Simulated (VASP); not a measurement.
# YB6 (Pm-3m) in VASP: a series of runs, part 2 of 3

VASP 6.6.1. Earlier steps stand in the parts before.

### Step 3. Single point, r2SCAN (volume scaled by 0.91, then relaxed in part)

POSCAR reads:

```
YB6
1.0
    3.9625959339      0.0000000000      0.0000000000
    0.0000000000      3.9625959339      0.0000000000
    0.0000000000      0.0000000000      3.9625959339
Y B
1 6
Direct
    0.0000000000      0.0000000000      0.0000000000
    0.1978790352      0.5000000000      0.5000000000
    0.5000000000      0.1978790352      0.5000000000
    0.8021209648      0.5000000000      0.5000000000
    0.5000000000      0.8021209648      0.5000000000
    0.5000000000      0.5000000000      0.1978790352
    0.5000000000      0.5000000000      0.8021209648
```

INCAR.step1 reads:

```
SYSTEM = YB6
ALGO = Normal
EDIFF = 1E-4
ENCUT = 520
GGA = PE
ISMEAR = 0
LASPH = .TRUE.
LCHARG = .FALSE.
LREAL = .FALSE.
LWAVE = .TRUE.
NBANDS = 24
NELM = 80
PREC = Accurate
SIGMA = 0.1
```

INCAR.step2 reads:

```
SYSTEM = YB6
ALGO = Normal
EDIFF = 1E-6
ENCUT = 520
ISIF = 2
ISMEAR = 0
ISTART = 1
LASPH = .TRUE.
LCHARG = .TRUE.
LELF = .TRUE.
LMIXTAU = .TRUE.
LREAL = .FALSE.
LVHAR = .TRUE.
LWAVE = .FALSE.
METAGGA = R2SCAN
NBANDS = 24
NELM = 80
PREC = Accurate
SIGMA = 0.1
```

KPOINTS reads:

```
k-points
0
G
  10 10 10
  0 0 0
```

Potentials or basis: VASP PAW PBE potentials, release 64 (Y_sv, B).

Run with:

```console
$ cat potpaw_PBE.64/Y_sv/POTCAR potpaw_PBE.64/B/POTCAR > POTCAR
$ cp INCAR.step1 INCAR
$ mpirun -np 1 vasp_std > vasp.out
$ cp INCAR.step2 INCAR
$ mpirun -np 1 vasp_std > vasp.out
```

OUTCAR:

```text
SYSTEM = YB6
   EDIFF = 1E-6
   ENCUT = 520
   ISIF = 2
   ISMEAR = 0
   ISTART = 1
   LASPH = .TRUE.
   LREAL = .FALSE.
   METAGGA = R2SCAN
   NELM = 80
   PREC = Accurate

 ion  position               nearest neighbor table
   1  0.000  0.000  0.000-   2 2.91   3 2.91   4 2.91   5 2.91   6 2.91   7 2.91   2 2.91   3 2.91
                             4 2.91   5 2.91   2 2.91   4 2.91   6 2.91   7 2.91   2 2.91   4 2.91
   2  0.198  0.500  0.500-   4 1.57   3 1.69   5 1.69   6 1.69   7 1.69   1 2.91   1 2.91   1 2.91
                             1 2.91
   3  0.500  0.198  0.500-   5 1.57   4 1.69   2 1.69   6 1.69   7 1.69   1 2.91   1 2.91   1 2.91
                             1 2.91
   4  0.802  0.500  0.500-   2 1.57   3 1.69   5 1.69   6 1.69   7 1.69   1 2.91   1 2.91   1 2.91
                             1 2.91
   5  0.500  0.802  0.500-   3 1.57   2 1.69   4 1.69   6 1.69   7 1.69   1 2.91   1 2.91   1 2.91
                             1 2.91
   6  0.500  0.500  0.198-   7 1.57   3 1.69   4 1.69   5 1.69   2 1.69   1 2.91   1 2.91   1 2.91
                             1 2.91
   7  0.500  0.500  0.802-   6 1.57   3 1.69   4 1.69   5 1.69   2 1.69   1 2.91   1 2.91   1 2.91
                             1 2.91

  LATTYP: Found a simple cubic cell.
 ALAT       =     3.9625959339

  Lattice vectors:

 A1 = (   3.9625959339,   0.0000000000,   0.0000000000)
 A2 = (   0.0000000000,   3.9625959339,   0.0000000000)
 A3 = (   0.0000000000,   0.0000000000,   3.9625959339)

Analysis of symmetry for initial positions (statically):
=====================================================================
 Subroutine PRICEL returns:
 Original cell was already a primitive cell.

 Routine SETGRP: Setting up the symmetry group for a
 simple cubic supercell.

 Subroutine GETGRP returns: Found 48 space group operations
 (whereof 48 operations were pure point group operations)
 out of a pool of 48 trial point group operations.

The static configuration has the point symmetry O_h .

Analysis of symmetry for dynamics (positions and initial velocities):
=====================================================================
 Subroutine PRICEL returns:
[... 142 lines left out ...]
  Thomas-Fermi vector in A             =   2.402340
   LORBIT       =      0    0 simple, 1 ext, 2 COOP (PROOUT), +10 PAW based schemes
   METAGGA = R2SCAN    functional components
   LHFCALC =     F    Hartree Fock is set to
   AEXX    =    0.0000 exact exchange contribution
   IVDW    =     0    specifies the selected vdW correction
   LEPSILON=     F    determine dielectric tensor
   LRPA    =     F    only Hartree local field effects (RPA)
 non-spin polarized calculation
 Gauss-broadening in eV      SIGMA  =   0.10
  energy-cutoff  :      520.00
  volume of cell :       62.22
 maximum number of plane-waves:      1743
 NGX is ok and might be reduce to    30
   NGX = 15   NGY = 15   NGZ = 15

 number of electron      29.0000003 magnetization

 Free energy of the ion-electron system (eV)
  ---------------------------------------------------
  ext. energy  EPLUGINS =         0.00000000
  ---------------------------------------------------
  free energy    TOTEN  =       -67.23877244 eV

  energy without entropy =      -67.23424438  energy(sigma->0) =      -67.23650841

 E-fermi :   7.4944     XC(G=0): -12.3018

 val. band max:        7.3674503056   @ k =   0.1000   0.0000   0.0000
 cond. band min:       7.5028061123   @ k =   0.2000   0.2000   0.0000
 fundamental gap:      0.1353558067
 Fermi energy:         7.4944314912

 k-point     1 :       0.0000    0.0000    0.0000
  band No.  band energies     occupation
      1     -38.1549      2.00000
      2     -17.4538      2.00000
      3     -17.4538      2.00000
      4     -17.4538      2.00000
      5     -10.3991      2.00000
      6      -2.1836      2.00000
[... 637 lines left out ...]
     23      13.1565      0.00000
     24      15.1905      0.00000

 [... further k-points ...]
[... 5 lines left out ...]
  --------------------------------------------------------------------------------------
  -------------------------------------------------------------------------------------
  Total        7.8342935      7.8342935      7.8342935     -0.0000000     -0.0000000      0.0000000
  in kB      201.7302619    201.7302619    201.7302619     -0.0000000     -0.0000000      0.0000000
  external PRESSURE =     201.7302619 kB  Pullay stress =       0.0000000 kB

 VOLUME and BASIS-vectors are now :
 -----------------------------------------------------------------------------
  energy-cutoff  :      520.00
  volume of cell :       62.22
      direct lattice vectors                 reciprocal lattice vectors
     3.962595934  0.000000000  0.000000000     0.252359821  0.000000000  0.000000000
     0.000000000  3.962595934  0.000000000     0.000000000  0.252359821  0.000000000
     0.000000000  0.000000000  3.962595934     0.000000000  0.000000000  0.252359821

 POSITION                                       TOTAL-FORCE (eV/Angst)
 -----------------------------------------------------------------------------------
      0.00000      0.00000      0.00000        -0.000000     -0.000000      0.000000
      0.78411      1.98130      1.98130        -0.047636     -0.000000      0.000000
      1.98130      0.78411      1.98130        -0.000000     -0.047636     -0.000000
      3.17848      1.98130      1.98130         0.047636     -0.000000      0.000000
      1.98130      3.17848      1.98130         0.000000      0.047636      0.000000
      1.98130      1.98130      0.78411         0.000000     -0.000000     -0.047636
      1.98130      1.98130      3.17848        -0.000000     -0.000000      0.047636
 -----------------------------------------------------------------------------------
    total drift:                                0.000000      0.000000     -0.000000

  FREE ENERGIE OF THE ION-ELECTRON SYSTEM (eV)
  ---------------------------------------------------
  free  energy   TOTEN  =       -67.2387724417 eV

  energy  without entropy=      -67.2342443824  energy(sigma->0) =      -67.23650841
```

OUTCAR.step1:

```text
SYSTEM = YB6
   EDIFF = 1E-4
   ENCUT = 520
   GGA = PE
   ISMEAR = 0
   LASPH = .TRUE.
   LREAL = .FALSE.
   NELM = 80
[... 894 lines left out ...]
      1.98130      3.17848      1.98130        -0.000000      0.066920      0.000000
      1.98130      1.98130      0.78411        -0.000000     -0.000000     -0.066920
      1.98130      1.98130      3.17848        -0.000000      0.000000      0.066920
 -----------------------------------------------------------------------------------
    total drift:                               -0.000000      0.000000     -0.000000

  FREE ENERGIE OF THE ION-ELECTRON SYSTEM (eV)
  ---------------------------------------------------
  free  energy   TOTEN  =       -49.0892168510 eV

  energy  without entropy=      -49.0845651727  energy(sigma->0) =      -49.08689101
```

It took 2 min on 1 thread of Intel Xeon 6975P-C (Granite Rapids), shared host; peak memory 0.23 GiB.

What came out:

| Quantity | Value |
| --- | --- |
| Free energy | -67.2388 eV |
| Pressure | 20.2 GPa |
| Largest force | 0.048 eV/Å |

Forces in eV/Å, atoms in the order of the input:
```
Y    0.000  0.000  0.000
B   -0.048  0.000  0.000
B    0.000 -0.048  0.000
B    0.048  0.000  0.000
B    0.000  0.048  0.000
B    0.000  0.000 -0.048
B    0.000  0.000  0.048
```

Caveat: the PAW data sets were made with another functional, which shifts forces and pressure a little.

### Step 4. Single point, r2SCAN (volume scaled by 0.94, then relaxed in part)

POSCAR reads:

```
YB6
1.0
    4.0056710036      0.0000000000      0.0000000000
    0.0000000000      4.0056710036      0.0000000000
    0.0000000000      0.0000000000      4.0056710036
Y B
1 6
Direct
    0.0000000000      0.0000000000      0.0000000000
    0.1982156203      0.5000000000      0.5000000000
    0.5000000000      0.1982156203      0.5000000000
    0.8017843797      0.5000000000      0.5000000000
    0.5000000000      0.8017843797      0.5000000000
    0.5000000000      0.5000000000      0.1982156203
    0.5000000000      0.5000000000      0.8017843797
```

INCAR.step1 reads:

```
SYSTEM = YB6
ALGO     = Normal         ! electronic algorithm
EDIFF    = 1E-4           ! SCF threshold, eV
ENCUT    = 520            ! plane-wave cutoff, eV
GGA      = PE             ! functional
ISMEAR   = 0              ! smearing method
LASPH    = .TRUE.         ! aspherical terms in the spheres
LCHARG   = .FALSE.        ! write CHGCAR
LREAL    = .FALSE.        ! projectors in reciprocal space
LWAVE    = .TRUE.         ! write WAVECAR
NBANDS   = 24             ! bands
NELM     = 100            ! most SCF steps
PREC     = Accurate       ! precision mode
SIGMA    = 0.1            ! smearing width, eV
```

INCAR.step2 reads:

```
SYSTEM = YB6
ALGO     = Normal         ! electronic algorithm
EDIFF    = 1E-6           ! SCF threshold, eV
ENCUT    = 520            ! plane-wave cutoff, eV
ISIF     = 2              ! what is computed and relaxed
ISMEAR   = 0              ! smearing method
ISTART   = 1            
LASPH    = .TRUE.         ! aspherical terms in the spheres
LCHARG   = .FALSE.        ! write CHGCAR
LMIXTAU  = .TRUE.       
LREAL    = .FALSE.        ! projectors in reciprocal space
LWAVE    = .FALSE.        ! write WAVECAR
METAGGA  = R2SCAN         ! meta-GGA
NBANDS   = 24             ! bands
NELM     = 100            ! most SCF steps
PREC     = Accurate       ! precision mode
SIGMA    = 0.1            ! smearing width, eV
```

KPOINTS is that of step 3.

Run with:

```console
$ cat potpaw_PBE.64/Y_sv/POTCAR potpaw_PBE.64/B/POTCAR > POTCAR
$ cp INCAR.step1 INCAR
$ mpirun -np 1 vasp_std > vasp.out
$ cp INCAR.step2 INCAR
$ mpirun -np 1 vasp_std > vasp.out
```

Wall time 2.1 min (1 thread of Intel Xeon 6975P-C (Granite Rapids), shared host); peak memory 0.23 GiB.

Results (log left out):

- Free energy: -67.4485 eV
- Pressure: 12.5 GPa
- Largest force: 0.040 eV/Å

Forces on the atoms (eV/Å):
```
Y    0.000  0.000  0.000
B   -0.040  0.000  0.000
B    0.000 -0.040  0.000
B    0.040  0.000  0.000
B    0.000  0.040  0.000
B    0.000  0.000 -0.040
B    0.000  0.000  0.040
```

Levels at points of the mesh, in eV from the Fermi level:
```csv
k point,band 11,band 12,band 13,band 14,band 15,band 16,band 17,band 18
"(0.00, 0.00, 0.00)",-7.90,-2.22,-2.22,-2.22,1.03,1.03,1.03,1.20
"(0.50, 0.00, 0.00)",-4.41,-4.41,-3.78,-2.90,-1.52,1.37,1.37,1.76
"(0.50, 0.50, 0.00)",-5.18,-5.18,-3.37,-3.37,1.67,1.67,2.14,2.55
"(0.50, 0.50, 0.50)",-6.59,-2.83,-2.83,-2.83,3.14,3.14,3.36,3.62
```

Caveat: the PAW data sets were made with another functional, which shifts forces and pressure a little.

[end of part 2 of 3]
